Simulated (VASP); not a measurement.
# YPO4 (YPO4 (I4_1/amd)) (I4_1/amd) in VASP: single point with LDA

Aim: the single point of YPO4 (YPO4 (I4_1/amd)) with LDA.

Program: VASP 6.6.1. These are calculated values, not measurements. Logs are shortened: lines on timing, memory, paths and dates and some standing lists are left out, and cuts for length are marked.

**1. The cell of the first run**

It takes space group I4_1/amd (No. 141, tetragonal). Conventional cell: a = 6.812 Å, b = 6.812 Å, c = 5.961 Å, α = 90.00°, β = 90.00°, γ = 90.00°. Within 3.0 Å of Y (site symmetry -4m2) lie 8 O at 2.27 to 2.35 Å and 2 P at 2.98 Å. Within 2.0 Å of P (site symmetry -4m2) lie 4 O at 1.54 Å. Within 2.0 Å of O (site symmetry m) lie 1 P at 1.54 Å.

**2. Single point, LDA**

Input file INCAR:

```
PREC = Accurate ; ENCUT = 520
EDIFF = 1E-6 ; ISMEAR = -1
SIGMA = 0.01 ; LREAL = Auto
LASPH = True ; NELM = 80
ALGO = Normal ; ISIF = 2
LWAVE = False ; LCHARG = True
LELF = True ; LVHAR = True
NBANDS = 98
```

Input file KPOINTS:

```
regular mesh
0
Gamma
  2 2 2
```

Input file POSCAR:

```
YPO4
1.0
    6.8120032200      0.0000000000      0.0000000000
    0.0000000000      6.8120032200      0.0000000000
    0.0000000000      0.0000000000      5.9613202100
Y P O
4 4 16
Direct
    0.0000000000      0.0000000000      0.0000000000
    0.5000000000      0.5000000000      0.5000000000
    0.0000000000      0.5000000000      0.2500000000
    0.5000000000      0.0000000000      0.7500000000
    0.0000000000      0.5000000000      0.7500000000
    0.5000000000      0.0000000000      0.2500000000
    0.0000000000      0.0000000000      0.5000000000
    0.5000000000      0.5000000000      0.0000000000
    0.0000000000      0.8237721900      0.3389202700
    0.5000000000      0.3237721900      0.8389202700
    0.1762278100      0.5000000000      0.5889202700
    0.6762278100      0.0000000000      0.0889202700
    0.3237721900      0.0000000000      0.0889202700
    0.8237721900      0.5000000000      0.5889202700
    0.0000000000      0.1762278100      0.3389202700
    0.5000000000      0.6762278100      0.8389202700
    0.3237721900      0.5000000000      0.1610797300
    0.8237721900      0.0000000000      0.6610797300
    0.0000000000      0.6762278100      0.9110797300
    0.5000000000      0.1762278100      0.4110797300
    0.0000000000      0.3237721900      0.9110797300
    0.5000000000      0.8237721900      0.4110797300
    0.1762278100      0.0000000000      0.6610797300
    0.6762278100      0.5000000000      0.1610797300
```

Potentials or basis: VASP PAW LDA potentials, release 64 (Y_sv, P, O).

Started as:

```console
cat potpaw_LDA.64/Y_sv/POTCAR potpaw_LDA.64/P/POTCAR potpaw_LDA.64/O/POTCAR > POTCAR
mpirun -np 1 vasp_std > vasp.out
```

OUTCAR:

```text
PREC = Accurate
   ENCUT = 520
   EDIFF = 1E-6
   ISMEAR = -1
   LREAL = Auto
   LASPH = True
   NELM = 80
   ISIF = 2

 ion  position               nearest neighbor table
   1  0.000  0.000  0.000-  12 2.27  13 2.27  19 2.27  21 2.27  18 2.35   9 2.35  15 2.35  23 2.35
                             7 2.98   7 2.98   3 3.72   4 3.72   3 3.72   4 3.72
   2  0.500  0.500  0.500-  11 2.27  14 2.27  20 2.27  22 2.27  17 2.35  10 2.35  16 2.35  24 2.35
                             8 2.98   8 2.98   3 3.72   4 3.72   4 3.72   3 3.72
   3  0.000  0.500  0.250-   9 2.27  15 2.27  17 2.27  24 2.27  14 2.35  19 2.35  21 2.35  11 2.35
                             5 2.98   5 2.98   1 3.72   2 3.72   1 3.72   2 3.72
   4  0.500  0.000  0.750-  10 2.27  16 2.27  18 2.27  23 2.27  13 2.35  20 2.35  22 2.35  12 2.35
                             6 2.98   6 2.98   1 3.72   2 3.72   2 3.72   1 3.72
   5  0.000  0.500  0.750-  11 1.54  14 1.54  19 1.54  21 1.54   3 2.98   3 2.98
   6  0.500  0.000  0.250-  12 1.54  13 1.54  20 1.54  22 1.54   4 2.98   4 2.98
   7  0.000  0.000  0.500-   9 1.54  15 1.54  18 1.54  23 1.54   1 2.98   1 2.98
   8  0.500  0.500  0.000-  10 1.54  16 1.54  17 1.54  24 1.54   2 2.98   2 2.98
   9  0.000  0.824  0.339-   7 1.54   3 2.27   1 2.35
  10  0.500  0.324  0.839-   8 1.54   4 2.27   2 2.35
  11  0.176  0.500  0.589-   5 1.54   2 2.27   3 2.35
  12  0.676  0.000  0.089-   6 1.54   1 2.27   4 2.35
  13  0.324  0.000  0.089-   6 1.54   1 2.27   4 2.35
  14  0.824  0.500  0.589-   5 1.54   2 2.27   3 2.35
[... 8 lines left out ...]
  23  0.176  0.000  0.661-   7 1.54   4 2.27   1 2.35
  24  0.676  0.500  0.161-   8 1.54   3 2.27   2 2.35

  LATTYP: Found a simple tetragonal cell.
 ALAT       =     6.8120032200
 C/A-ratio  =     0.8751199930

  Lattice vectors:

 A1 = (   6.8120032200,   0.0000000000,   0.0000000000)
 A2 = (   0.0000000000,   6.8120032200,   0.0000000000)
 A3 = (   0.0000000000,   0.0000000000,   5.9613202100)

Analysis of symmetry for initial positions (statically):
=====================================================================
 Subroutine PRICEL returns following result:

  LATTYP: Found a body centered tetragonal cell.
 ALAT       =     6.8120032200
 C/A-ratio  =     0.8751199930

  Lattice vectors:

 A1 = (  -3.4060016100,  -3.4060016100,  -2.9806601050)
 A2 = (   3.4060016100,   3.4060016100,  -2.9806601050)
 A3 = (   3.4060016100,  -3.4060016100,   2.9806601050)

   2 primitive cells build up your supercell.

 Routine SETGRP: Setting up the symmetry group for a
 simple tetragonal supercell.

 Subroutine GETGRP returns: Found 16 space group operations
 (whereof  8 operations were pure point group operations)
 out of a pool of 16 trial point group operations.

The static configuration has the point symmetry D_2d.
 The point group associated with its full space group is D_4h.

Analysis of symmetry for dynamics (positions and initial velocities):
=====================================================================
 Subroutine PRICEL returns following result:

  LATTYP: Found a body centered tetragonal cell.
 ALAT       =     6.8120032200
 C/A-ratio  =     0.8751199930

  Lattice vectors:

 A1 = (  -3.4060016100,  -3.4060016100,  -2.9806601050)
 A2 = (   3.4060016100,   3.4060016100,  -2.9806601050)
 A3 = (   3.4060016100,  -3.4060016100,   2.9806601050)

   2 primitive cells build up your supercell.

 Routine SETGRP: Setting up the symmetry group for a
 simple tetragonal supercell.

 Subroutine GETGRP returns: Found 16 space group operations
 (whereof  8 operations were pure point group operations)
 out of a pool of 16 trial point group operations.

The dynamic configuration has the point symmetry D_2d.
 The point group associated with its full space group is D_4h.

 Subroutine INISYM returns: Found 16 space group operations
 (whereof  8 operations are pure point group operations),
 and found     2 'primitive' translations

----------------------------------------------------------------------------------------

                                     Primitive cell

  volume of cell :     138.3127

  direct lattice vectors                    reciprocal lattice vectors
    -3.406001610 -3.406001610 -2.980660105     0.000000000 -0.146799696 -0.167748077
     3.406001610  3.406001610 -2.980660105     0.146799696  0.000000000 -0.167748077
     3.406001610 -3.406001610  2.980660105     0.146799696 -0.146799696  0.000000000

[... 30 lines left out ...]
                12          23

----------------------------------------------------------------------------------------

 KPOINTS: regular mesh

Automatic generation of k-mesh.
 Grid dimensions read from file:
 generate k-points for:    2    2    2

 Generating k-lattice:

  Cartesian coordinates                     Fractional coordinates (reciprocal lattice)
     0.073399848  0.000000000  0.000000000     0.500000000  0.000000000  0.000000000
     0.000000000  0.073399848  0.000000000     0.000000000  0.500000000  0.000000000
     0.000000000  0.000000000  0.083874038     0.000000000  0.000000000  0.500000000

  Length of vectors
     0.073399848  0.073399848  0.083874038

  Shift w.r.t. Gamma in fractional coordinates (k-lattice)
     0.000000000  0.000000000  0.000000000

 Subroutine IBZKPT returns following result:
 ===========================================

 Found      6 irreducible k-points:

 Following reciprocal coordinates:
            Coordinates               Weight
  0.000000  0.000000  0.000000      1.000000
  0.500000  0.000000  0.000000      2.000000
  0.500000  0.500000  0.000000      1.000000
  0.000000  0.000000  0.500000      1.000000
  0.500000  0.000000  0.500000      2.000000
  0.500000  0.500000  0.500000      1.000000
   k-points           NKPTS =      6   k-points in BZ     NKDIM =      6   number of bands    NBANDS=     98
   number of dos      NEDOS =    301   number of ions     NIONS =     24
   total plane-waves  NPLWV = 139968
   dimension x,y,z NGX =    54 NGY =   54 NGZ =   48
   dimension x,y,z NGXF=   108 NGYF=  108 NGZF=   96
   ions per type =               4   4  16
   NGX,Y,Z   is equivalent  to a cutoff of  13.18, 13.18, 13.39 a.u.
   NGXF,Y,Z  is equivalent  to a cutoff of  26.36, 26.36, 26.77 a.u.
 SYSTEM =  unknown system
   PREC   = accura    normal or accurate (medium, high low for compatibility)
   ISTART =      0    job   : 0-new  1-cont  2-samecut
   ICHARG =      2    charge: 1-file 2-atom 10-const
   ISPIN  =      1    spin polarized calculation?
   LNONCOLLINEAR =      F non collinear calculations
   LSORBIT =      F    spin-orbit coupling
   LASPH  =      T    aspherical Exc in radial PAW
   ENCUT  =  520.0 eV  38.22 Ry    6.18 a.u.  12.67 12.67 11.08*2*pi/ulx,y,z
   NELM   =     80;   NELMIN=  2; NELMDL= -5     # of ELM steps
   EDIFF  = 0.1E-05   stopping-criterion for ELM
   LREAL  =      T    real-space projection
   EDIFFG = 0.1E-04   stopping-criterion for IOM
   NSW    =      0    number of steps for IOM
   IBRION =     -1    ionic relax: 0-MD 1-quasi-New 2-CG
   NFREE  =      0    steps in history (QN), initial steepest desc. (CG)
   ISIF   =      2    stress and relaxation
   ISYM   =      2    0-nonsym 1-usesym 2-fastsym
   POTIM  = 0.5000    time-step for ionic-motion
   TEBEG  =    0.0;   TEEND  =   0.0 temperature during run
   PSTRESS=    0.0 pullay stress
   NELECT =     160.0000    total number of electrons
   NUPDOWN=      -1.0000    fix difference up-down
   EMIN   =  10.00;   EMAX   =-10.00  energy-range for DOS
   EFERMI =   0.00;   METHOD = LEGACY
   ISMEAR =    -1;   SIGMA  =   0.01  broadening in eV -4-tet -1-fermi 0-gaus
   EFERMI_NEDOS =   21; number of points for ismear=-14 and -15
   IALGO  =     38    algorithm
   IMIX   =      4    mixing-type and parameters
     AMIX     =   0.40;   BMIX     =  1.00
     AMIX_MAG =   1.60;   BMIX_MAG =  1.00
  volume/ion in A,a.u.               =      11.53        77.78
  Fermi-wavevector in a.u.,A,eV,Ry     =   1.364010  2.577604 25.313943  1.860522
  Thomas-Fermi vector in A             =   2.490363
   LORBIT       =      0    0 simple, 1 ext, 2 COOP (PROOUT), +10 PAW based schemes
   GGA     = CA    functional components
   LHFCALC =     F    Hartree Fock is set to
   AEXX    =    0.0000 exact exchange contribution
   IVDW    =     0    specifies the selected vdW correction
   LEPSILON=     F    determine dielectric tensor
   LRPA    =     F    only Hartree local field effects (RPA)
 non-spin polarized calculation
  energy-cutoff  :      520.00
  volume of cell :      276.63
 maximum number of plane-waves:      7460
 NGX is ok and might be reduce to    54
   NGX = 25   NGY = 25   NGZ = 23

 number of electron     160.0000050 magnetization

 Free energy of the ion-electron system (eV)
  ---------------------------------------------------
  ext. energy  EPLUGINS =         0.00000000
  ---------------------------------------------------
  free energy    TOTEN  =      -219.38058452 eV

  energy without entropy =     -219.38058452  energy(sigma->0) =     -219.38058452

 E-fermi :   2.5307     XC(G=0): -11.1840

 val. band max:        2.3080057835   @ k =   0.0000   0.0000   0.0000
 cond. band min:       8.3984982739   @ k =   0.5000   0.5000   0.0000
 fundamental gap:      6.0904924904
 Fermi energy:         2.5307207831

 k-point     1 :       0.0000    0.0000    0.0000
  band No.  band energies     occupation
      1     -36.9773      2.00000
      2     -36.9542      2.00000
      3     -36.9542      2.00000
      4     -36.9313      2.00000
      5     -18.0744      2.00000
      6     -18.0680      2.00000
[... 559 lines left out ...]
     91      10.2080      0.00000
     92      10.2080      0.00000
 [bands above 92 left out]

------------------------ aborting loop because EDIFF is reached ----------------------------------------

  FORCE on cell =-STRESS in cart. coord.  units (eV):
  Direction    XX          YY          ZZ          XY          YZ          ZX
  --------------------------------------------------------------------------------------
  -------------------------------------------------------------------------------------
  Total       -0.7771802     -0.7771802     -0.3530879      0.0000000      0.0000000     -0.0000000
  in kB       -4.5013227     -4.5013227     -2.0450377      0.0000000      0.0000000     -0.0000000
  external PRESSURE =      -3.6825610 kB  Pullay stress =       0.0000000 kB

 VOLUME and BASIS-vectors are now :
 -----------------------------------------------------------------------------
  energy-cutoff  :      520.00
  volume of cell :      276.63
      direct lattice vectors                 reciprocal lattice vectors
     6.812003220  0.000000000  0.000000000     0.146799696  0.000000000  0.000000000
     0.000000000  6.812003220  0.000000000     0.000000000  0.146799696  0.000000000
     0.000000000  0.000000000  5.961320210     0.000000000  0.000000000  0.167748077

 POSITION                                       TOTAL-FORCE (eV/Angst)
 -----------------------------------------------------------------------------------
      0.00000      0.00000      0.00000        -0.000000     -0.000000     -0.000000
      3.40600      3.40600      2.98066        -0.000000     -0.000000     -0.000000
      0.00000      3.40600      1.49033        -0.000000     -0.000000     -0.000000
      3.40600      0.00000      4.47099        -0.000000     -0.000000     -0.000000
      0.00000      3.40600      4.47099        -0.000000     -0.000000     -0.000000
      3.40600      0.00000      1.49033        -0.000000     -0.000000     -0.000000
[... 16 lines left out ...]
      1.20046      0.00000      3.94091        -0.050631     -0.000000     -0.065286
      4.60647      3.40600      0.96025        -0.050631     -0.000000     -0.065286
 -----------------------------------------------------------------------------------
    total drift:                                0.000000     -0.000000      0.000000

  FREE ENERGIE OF THE ION-ELECTRON SYSTEM (eV)
  ---------------------------------------------------
  free  energy   TOTEN  =      -219.3805845170 eV

  energy  without entropy=     -219.3805845170  energy(sigma->0) =     -219.38058452
```

Wall time 5.6 min (1 thread of Intel Xeon Platinum 8488C (Sapphire Rapids), shared host); peak memory 0.35 GiB.

What came out:

```
Free energy            : -219.3806 eV
Pressure               : -0.4 GPa
Largest force          : 0.083 eV/Å
Band gap on the k mesh : 6.09 eV
```

Forces on the atoms (eV/Å):
```
Y    0.000  0.000  0.000
Y    0.000  0.000  0.000
Y    0.000  0.000  0.000
Y    0.000  0.000  0.000
P    0.000  0.000  0.000
P    0.000  0.000  0.000
P    0.000  0.000  0.000
P    0.000  0.000  0.000
O    0.000  0.051  0.065
O    0.000  0.051  0.065
O   -0.051  0.000  0.065
O   -0.051  0.000  0.065
O    0.051  0.000  0.065
O    0.051  0.000  0.065
O    0.000 -0.051  0.065
O    0.000 -0.051  0.065
O    0.051  0.000 -0.065
O    0.051  0.000 -0.065
O    0.000 -0.051 -0.065
O    0.000 -0.051 -0.065
O    0.000  0.051 -0.065
O    0.000  0.051 -0.065
O   -0.051  0.000 -0.065
O   -0.051  0.000 -0.065
```

Stress tensor (GPa, compression positive):
```
-0.45  0.00  0.00
 0.00 -0.45  0.00
 0.00  0.00 -0.20
```

Caveat: the k points lie up to 0.53 Å⁻¹ apart. A k mesh can miss the band edges.
